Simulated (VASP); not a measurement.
# YSi2Ir2: structure and properties in VASP, part 3 of 4

How well does r2SCAN reproduce what experiment finds for YSi2Ir2? The cell is relaxed first, and properties follow on it. The start is a computed cell from the Materials Project.

VASP 6.6.1; r2SCAN; plane waves and PAW (Y_sv, Si, Ir).

Still holding for the runs below: This run has no spin polarisation. Its electron count is odd, so without a moment it is a metal by construction.

So far. Step 3 (Density, ELF and potential (r2SCAN)): In this run the pressure is -0.05 GPa, small enough to go on; single stress components reach 0.06 GPa. Step 4 (Band structure (r2SCAN)): There is no gap at this level. The relaxed cell has a = 4.071, c = 9.920 Å (conventional setting).

## (5) Density of states (r2SCAN)

Here the states are counted by energy and projected on the atoms. The mesh is finer than in the run before.

Contents of INCAR:

```
SYSTEM = YSi2Ir2
PREC = Accurate
ENCUT = 400
EDIFF = 1E-06
NELM = 100
ISMEAR = -5
SIGMA = 0.2
LREAL = .FALSE.
ALGO = Normal
METAGGA = R2SCAN
LASPH = .TRUE.
NBANDS = 33
LORBIT = 11
LWAVE = .FALSE.
LCHARG = .FALSE.
KPAR = 4
NEDOS = 2001
```

Contents of POSCAR:

```
YSi2Ir2
1.0
   -4.0714736863      0.0000000000      0.0000000000
    0.0000000000      4.0714736863      0.0000000000
    2.0357368432     -2.0357368432     -4.9598065908
Y Si Ir
1 2 2
Direct
    0.0000000000      0.0000000000      0.0000000000
    0.3777502069      0.3777502069      0.7555004138
    0.6222497931      0.6222497931      0.2444995862
    0.7500000000      0.2500000000      0.5000000000
    0.2500000000      0.7500000000      0.5000000000
```

Contents of KPOINTS:

```
Automatic mesh
0
Gamma
11 11 11
0 0 0
```

PAW data sets: Y_sv, Si and Ir (PBE family, release 64).

The run is started by

```
> mpirun -np 4 vasp_std
```

The log of the run:

```text
[... set-up lines as in an earlier step ...]
 entering main loop
       N       E                     dE             d eps       ncg     rms          rms(c)
DAV:   1     0.911626420510E+02    0.91163E+02   -0.14087E+04  8316   0.888E+02
DAV:   2    -0.145155028623E+03   -0.23632E+03   -0.21176E+03  8530   0.258E+02
DAV:   3    -0.157830546012E+03   -0.12676E+02   -0.12339E+02 11561   0.594E+01
DAV:   4    -0.158308966788E+03   -0.47842E+00   -0.47421E+00 11965   0.101E+01
DAV:   5    -0.158315247476E+03   -0.62807E-02   -0.62733E-02 11250   0.108E+00    0.384E+01
DAV:   6    -0.149010973861E+03    0.93043E+01   -0.73637E+00 12312   0.228E+01    0.172E+01
DAV:   7    -0.148614659071E+03    0.39631E+00   -0.24716E+00 11171   0.123E+01    0.130E+01
DAV:   8    -0.148540215732E+03    0.74443E-01   -0.35575E-01 11108   0.502E+00    0.449E+00
DAV:   9    -0.148522248061E+03    0.17968E-01   -0.15517E-01 11457   0.285E+00    0.146E+00
DAV:  10    -0.148514513250E+03    0.77348E-02   -0.34149E-02 10791   0.159E+00    0.284E-01
DAV:  11    -0.148514673855E+03   -0.16061E-03   -0.12518E-03 10158   0.193E-01    0.809E-02
DAV:  12    -0.148514724740E+03   -0.50885E-04   -0.16870E-04 10410   0.786E-02    0.265E-02
DAV:  13    -0.148514729195E+03   -0.44553E-05   -0.15900E-05 10396   0.213E-02    0.332E-02
DAV:  14    -0.148514723392E+03    0.58038E-05   -0.30953E-06  9872   0.121E-02    0.670E-03
DAV:  15    -0.148514726776E+03   -0.33847E-05   -0.71831E-07  6508   0.437E-03    0.273E-03
DAV:  16    -0.148514726502E+03    0.27387E-06   -0.13514E-07  5259   0.234E-03
   1 F= -.14851473E+03 E0= -.14851473E+03  d E =0.000000E+00
 -----------------------------------------------------------------------------
|                                                                             |
|           W    W    AA    RRRRR   N    N  II  N    N   GGGG   !!!           |
|           W    W   A  A   R    R  NN   N  II  NN   N  G    G  !!!           |
|           W    W  A    A  R    R  N N  N  II  N N  N  G       !!!           |
|           W WW W  AAAAAA  RRRRR   N  N N  II  N  N N  G  GGG   !            |
|           WW  WW  A    A  R   R   N   NN  II  N   NN  G    G                |
|           W    W  A    A  R    R  N    N  II  N    N   GGGG   !!!           |
|                                                                             |
|     Tetrahedron method does not include variations of the Fermi             |
|     occupations, so forces and stress will be inaccurate. We suggest        |
|     using a different smearing scheme ISMEAR = 1 or 2 for metals in         |
|     relaxations.                                                            |
|                                                                             |
 -----------------------------------------------------------------------------
```

Run time: 4.5 min. Hardware: 4 MPI ranks of AMD EPYC 7R43, shared host; peak memory 1.3 GiB.

OUTCAR, selected parts (step 5):

```text
   k-points           NKPTS =    126   k-points in BZ     NKDIM =    126   number of bands    NBANDS=     33

   NELECT =      37.0000    total number of electrons

 E-fermi :   8.3463

 k-point     1 :       0.0000    0.0000    0.0000
  band No.  band energies     occupation
    ...
     15       6.1079      2.00000
     16       7.0351      2.00000
     17       7.1004      2.00000
     18       7.1004      2.00000
     19       7.7297      2.00000
     20       9.0549      0.00000
     21      10.7174      0.00000
     22      10.7174      0.00000
     23      11.2301      0.00000
     24      12.2611      0.00000
    ...

  Total       -0.0830852     -0.0830852      0.0626111      0.0000000      0.0000000     -0.0000000
  in kB       -1.6190729     -1.6190729      1.2200964      0.0000000      0.0000000     -0.0000000
  external PRESSURE =      -0.6726831 kB  Pullay stress =       0.0000000 kB

 POSITION                                       TOTAL-FORCE (eV/Angst)
 -----------------------------------------------------------------------------------
      0.00000      0.00000      0.00000         0.000000     -0.000000      0.000000
      0.00000     -0.00000     -3.74714         0.000000     -0.000000     -0.020940
     -2.03574      2.03574     -1.21267        -0.000000      0.000000      0.020940
     -2.03574     -0.00000     -2.47990         0.000000      0.000000     -0.000000
      0.00000      2.03574     -2.47990        -0.000000      0.000000      0.000000
 -----------------------------------------------------------------------------------
    total drift:                                0.000000     -0.000000     -0.000000

  FREE ENERGIE OF THE ION-ELECTRON SYSTEM (eV)
  ---------------------------------------------------
  free  energy   TOTEN  =      -148.5147265024 eV

  energy  without entropy=     -148.5147265024  energy(sigma->0) =     -148.51472650

[... 6 parts as in an earlier step ...]

[... 10 further parts left out ...]
```

With tetrahedra the forces and stress of a metal are not exact derivatives of the energy.

This step gave:

| Property | Result |
| --- | --- |
| SCF cycles | 16 |
| irreducible k-points | 126 |
| free energy (TOTEN) | -148.5147 eV |
| Fermi energy | 8.346 eV |
| pressure | -0.06727 GPa |
| DOS at the Fermi level, one point of the energy grid | 2.271 states/eV/cell |

The density of states has structure finer than the step of the table below, so its rows give means over 1 eV, whole bins alone (the curve runs from -12.0 to 4.81 eV). Peaks (eV: height): total -4.4: 7.95, -3.7: 5.64, -3.1: 5.53, -2.7: 5.61; Ir d -4.4: 4.61, -3.1: 3.59, -2.7: 4.11, -2.1: 3.59; Y d 2.2: 0.800, 4.4: 2.29; Ir p -4.4: 0.482, -3.7: 0.292, -2.1: 0.291, -1.4: 0.331; Si p -6.1: 0.469, -5.5: 0.571, -4.5: 0.606, -3.7: 0.332.

States under -12.0 eV and over 4.8 eV are left out. The density of states by energy, zero at the Fermi level; means over each step; 7 of 9 lines; values in states/eV/cell:

| energy (eV) | total | Ir d | Y d | Ir p | Si p | Y p | Ir s |
| --- | --- | --- | --- | --- | --- | --- | --- |
| -11 | 1.26 | 0.0847 | 0.00829 | 0.0574 | 0.00959 | 0.0318 | 0.193 |
| -10 | 1.02 | 0.137 | 0.0166 | 0.0611 | 0.0188 | 0.0133 | 0.100 |
| -9 | 1.32 | 0.294 | 0.0162 | 0.113 | 0.0444 | 0.00388 | 0.128 |
| -8 | 0.0679 | 0.0181 | 3.9e-4 | 0.00675 | 0.00228 | 9.8e-5 | 0.00318 |
| -7 | 2.08 | 0.700 | 0.0331 | 0.0437 | 0.252 | 0.0314 | 0.337 |
| -6 | 2.70 | 1.30 | 0.0420 | 0.0860 | 0.312 | 0.0424 | 0.175 |
| -5 | 4.65 | 2.65 | 0.108 | 0.176 | 0.441 | 0.0830 | 0.123 |
| -4 | 4.79 | 2.81 | 0.120 | 0.272 | 0.323 | 0.103 | 0.0648 |
| -3 | 4.71 | 3.14 | 0.119 | 0.224 | 0.220 | 0.0647 | 0.0508 |
| -2 | 3.20 | 2.13 | 0.114 | 0.202 | 0.110 | 0.0554 | 0.0202 |
| -1 | 2.13 | 0.861 | 0.250 | 0.187 | 0.0956 | 0.0635 | 0.0333 |
| 0 | 1.43 | 0.467 | 0.239 | 0.110 | 0.0841 | 0.0383 | 0.0181 |
| 1 | 2.67 | 1.32 | 0.401 | 0.117 | 0.157 | 0.0397 | 0.0531 |
| 2 | 1.65 | 0.468 | 0.508 | 0.0980 | 0.0837 | 0.0153 | 0.0287 |
| 3 | 2.36 | 0.331 | 0.906 | 0.0933 | 0.0927 | 0.0286 | 0.102 |
| 4 | 3.59 | 0.384 | 1.74 | 0.111 | 0.150 | 0.0612 | 0.125 |

The finer mesh and the other smearing move the Fermi level by +0.01 eV from the 7×7×7 run, a small shift, which tests the Fermi level alone. Of the states within 0.3 eV of the Fermi level, the largest shares in the PAW spheres are Ir d 32 %, Y d 17 % and Ir p 8 %. The rest lies in smaller channels or between the spheres.

## (6) Electric field gradients (r2SCAN)

Field gradients probe how far the charge around each nucleus departs from cubic symmetry; LASPH keeps the non-spherical terms inside the spheres.

Contents of INCAR:

```
SYSTEM = YSi2Ir2
PREC = Accurate
ENCUT = 400
EDIFF = 1E-07
NELM = 100
ISMEAR = 1
SIGMA = 0.2
LREAL = .FALSE.
ALGO = Normal
METAGGA = R2SCAN
LASPH = .TRUE.
NBANDS = 24
LORBIT = 11
LWAVE = .FALSE.
LCHARG = .FALSE.
KPAR = 4
LEFG = .TRUE.
```

POSCAR is that of step 5.

Contents of KPOINTS:

```
Automatic mesh
0
Gamma
7 7 7
0 0 0
```

The run is started by

```
> mpirun -np 4 vasp_std
```

The log of the run:

```text
[... set-up lines as in an earlier step ...]
 entering main loop
       N       E                     dE             d eps       ncg     rms          rms(c)
[... 2 cycles as in an earlier step ...]
DAV:   3    -0.157493429430E+03   -0.17998E+02   -0.17655E+02  2816   0.804E+01
DAV:   4    -0.158292701502E+03   -0.79927E+00   -0.79643E+00  3112   0.174E+01
[... 1 cycle as in an earlier step ...]
DAV:   6    -0.149006776064E+03    0.93005E+01   -0.13145E+01  3176   0.313E+01    0.167E+01
[... 2 cycles as in an earlier step ...]
DAV:   9    -0.148508281651E+03    0.23719E-01   -0.33596E-01  2904   0.429E+00    0.927E-01
[... 1 cycle as in an earlier step ...]
DAV:  11    -0.148501981150E+03   -0.15673E-03   -0.13507E-03  2416   0.245E-01    0.149E-01
DAV:  12    -0.148502024629E+03   -0.43479E-04   -0.23176E-04  2536   0.101E-01    0.246E-02
DAV:  13    -0.148502028229E+03   -0.35998E-05   -0.19223E-05  2880   0.262E-02    0.379E-02
DAV:  14    -0.148502029570E+03   -0.13411E-05   -0.38211E-06  2584   0.142E-02    0.628E-03
DAV:  15    -0.148502029887E+03   -0.31721E-06   -0.98936E-07  2824   0.814E-03    0.253E-03
DAV:  16    -0.148502029994E+03   -0.10624E-06   -0.90719E-08  1752   0.199E-03    0.103E-03
DAV:  17    -0.148502029972E+03    0.21418E-07   -0.21703E-08  1568   0.953E-04
ion   1
     0.0000000    -0.0000000     0.0000000    -0.0322455    -0.0000000    -0.0000000
     0.0000519    -0.0000000     0.0000000    -0.0322455    -0.0000000    -0.0000000
     0.0000714    -0.0000000     0.0000000    -0.0322455    -0.0000000    -0.0000000
     0.0000984    -0.0000000     0.0000000    -0.0322455    -0.0000000    -0.0000000
     0.0001355    -0.0000000     0.0000000    -0.0322455    -0.0000000    -0.0000000

     0.0000000    -0.0000000     0.0000001    30.5787302    -0.0000001    -0.0000000
     0.0000519    -0.0000000     0.0000001    30.5766878    -0.0000001    -0.0000000
     0.0000714    -0.0000000     0.0000001    30.5755837    -0.0000001    -0.0000000
     0.0000984    -0.0000000     0.0000001    30.5738179    -0.0000001    -0.0000000
     0.0001355    -0.0000000     0.0000001    30.5710076    -0.0000001    -0.0000000

ion   2
     0.0000000     0.0000000     0.0000000     0.2289493    -0.0000000     0.0000000
     0.0000353     0.0000000     0.0000000     0.2289493    -0.0000000     0.0000000
     0.0000487     0.0000000     0.0000000     0.2289493    -0.0000000     0.0000000
     0.0000670     0.0000000     0.0000000     0.2289493    -0.0000000     0.0000000
     0.0000923     0.0000000     0.0000000     0.2289493    -0.0000000     0.0000000

     0.0000000     0.0000000     0.0000000    -1.2147876    -0.0000000     0.0000000
     0.0000353     0.0000000     0.0000000    -1.2147848    -0.0000000     0.0000000
     0.0000487     0.0000000     0.0000000    -1.2147831    -0.0000000     0.0000000
     0.0000670     0.0000000     0.0000000    -1.2147802    -0.0000000     0.0000000
     0.0000923     0.0000000     0.0000000    -1.2147754    -0.0000000     0.0000000

ion   3
     0.0000000     0.0000000     0.0000000     0.2289493    -0.0000000     0.0000000
     0.0000353     0.0000000     0.0000000     0.2289493    -0.0000000     0.0000000
     0.0000487     0.0000000     0.0000000     0.2289493    -0.0000000     0.0000000
     0.0000670     0.0000000     0.0000000     0.2289493    -0.0000000     0.0000000
     0.0000923     0.0000000     0.0000000     0.2289493    -0.0000000     0.0000000

     0.0000000     0.0000000     0.0000000    -1.2147876    -0.0000000     0.0000000
     0.0000353     0.0000000     0.0000000    -1.2147848    -0.0000000     0.0000000
     0.0000487     0.0000000     0.0000000    -1.2147831    -0.0000000     0.0000000
     0.0000670     0.0000000     0.0000000    -1.2147802    -0.0000000     0.0000000
     0.0000923     0.0000000     0.0000000    -1.2147754    -0.0000000     0.0000000

ion   4
     0.0000000    -0.0000000     0.0000000     4.5760151    -0.0000000    -0.0000000
     0.0000671    -0.0000000     0.0000000     4.5760151    -0.0000000    -0.0000000
     0.0000924    -0.0000000     0.0000000     4.5760150    -0.0000000    -0.0000000
     0.0001272    -0.0000000     0.0000000     4.5760150    -0.0000000    -0.0000000
     0.0001752    -0.0000000     0.0000000     4.5760148    -0.0000000    -0.0000000

     0.0000000    -0.0000000     0.0000000   -16.9778655    -0.0000000    -0.0000000
     0.0000671    -0.0000000     0.0000000   -16.7740709    -0.0000000    -0.0000000
     0.0000924    -0.0000000     0.0000000   -16.6725072    -0.0000000    -0.0000000
     0.0001272    -0.0000000     0.0000000   -16.5149469    -0.0000000    -0.0000000
     0.0001752    -0.0000000     0.0000000   -16.2715902    -0.0000000    -0.0000000

ion   5
     0.0000000    -0.0000000     0.0000000     4.5760151    -0.0000000    -0.0000000
     0.0000671    -0.0000000     0.0000000     4.5760151    -0.0000000    -0.0000000
     0.0000924    -0.0000000     0.0000000     4.5760150    -0.0000000    -0.0000000
     0.0001272    -0.0000000     0.0000000     4.5760150    -0.0000000    -0.0000000
     0.0001752    -0.0000000     0.0000000     4.5760148    -0.0000000    -0.0000000

     0.0000000    -0.0000000     0.0000000   -16.9778655    -0.0000000     0.0000000
     0.0000671    -0.0000000     0.0000000   -16.7740709    -0.0000000     0.0000000
     0.0000924    -0.0000000     0.0000000   -16.6725072    -0.0000000     0.0000000
     0.0001272    -0.0000000     0.0000000   -16.5149469    -0.0000000     0.0000000
     0.0001752    -0.0000000     0.0000000   -16.2715902    -0.0000000     0.0000000

   1 F= -.14850203E+03 E0= -.14850031E+03  d E =-.517068E-02
```

It took 78 s on 4 MPI ranks; peak memory 0.75 GiB.

OUTCAR, selected parts (step 6):

```text
   NELECT =      37.0000    total number of electrons

 E-fermi :   8.3352

 k-point     1 :       0.0000    0.0000    0.0000
  band No.  band energies     occupation
    ...
     15       6.1052      2.00000
     16       7.0409      2.00000
     17       7.1025      2.00000
     18       7.1025      2.00000
     19       7.7277      2.00015
     20       9.0615     -0.00000
     21      10.7134     -0.00000
     22      10.7134     -0.00000
     23      11.2276     -0.00000
     24      12.2626     -0.00000

  Total       -0.0288683     -0.0288683     -0.0173986      0.0000000     -0.0000000      0.0000000
  in kB       -0.5625534     -0.5625534     -0.3390442      0.0000000     -0.0000000      0.0000000
  external PRESSURE =      -0.4880503 kB  Pullay stress =       0.0000000 kB

 POSITION                                       TOTAL-FORCE (eV/Angst)
 -----------------------------------------------------------------------------------
      0.00000      0.00000      0.00000         0.000000      0.000000      0.000000
      0.00000     -0.00000     -3.74714        -0.000000      0.000000      0.007572
     -2.03574      2.03574     -1.21267         0.000000     -0.000000     -0.007572
     -2.03574     -0.00000     -2.47990         0.000000      0.000000     -0.000000
      0.00000      2.03574     -2.47990         0.000000      0.000000      0.000000
 -----------------------------------------------------------------------------------
    total drift:                                0.000000     -0.000000     -0.000000

  FREE ENERGIE OF THE ION-ELECTRON SYSTEM (eV)
  ---------------------------------------------------
  free  energy   TOTEN  =      -148.5020299723 eV

  energy  without entropy=     -148.4968592887  energy(sigma->0) =     -148.50030641

 Electric field gradients after diagonalization (V/A^2)
 (convention: |V_zz| > |V_xx| > |V_yy|)
----------------------------------------------------------------------
 ion       V_xx      V_yy      V_zz     asymmetry (V_yy - V_xx)/ V_zz
----------------------------------------------------------------------
   1      19.099    19.099   -38.198       0.000
   2      -0.984    -0.984     1.969       0.000
   3      -0.984    -0.984     1.969       0.000
   4     -10.784   -10.784    21.567       0.000
   5     -10.784   -10.784    21.567       0.000
----------------------------------------------------------------------

[... 9 parts as in an earlier step ...]

[... 8 further parts left out ...]
```

This step gave:

```yaml
scf_cycles: 17
bands: 24
irreducible_k_points: 40
free_energy_toten: -148.5020 eV
fermi_energy: 8.335 eV
pressure: -0.04881 GPa
```

Electric field gradients, by row:

| atom | Vxx (V/Å²) | Vyy (V/Å²) | Vzz (V/Å²) | asymmetry |
| --- | --- | --- | --- | --- |
| Y1 | 19.1 | 19.1 | -38.2 | 0 |
| Si2 | -0.984 | -0.984 | 1.969 | 0 |
| Si3 | -0.984 | -0.984 | 1.969 | 0 |
| Ir4 | -10.78 | -10.78 | 21.57 | 0 |
| Ir5 | -10.78 | -10.78 | 21.57 | 0 |

The largest gradient, -38.20 V/Å², sits on Y1; the stable nuclei of Y have no quadrupole moment in their ground state, so NMR and NQR don't see it.

(Continued in part 4 of 4.)

[Lines on the potential files, build, host, timing and source positions are cut from VASP's logs without a mark.]

[Logs are printed without paths, hosts, clocks, repeated set-up lines and the standing remarks that a program may print on its own settings, such as how far it seeks lower states.]

[Hosts, paths, dates, database ids (printed as entryN), source tags and the programs' standing remarks are cut or masked in the printed files.]

[A measured line is paired with the nearest computed mode of its activity, which favours agreement.]

[In band tables of VASP the shares of atoms and orbitals are scaled to a sum of 1 inside the atoms' spheres.]
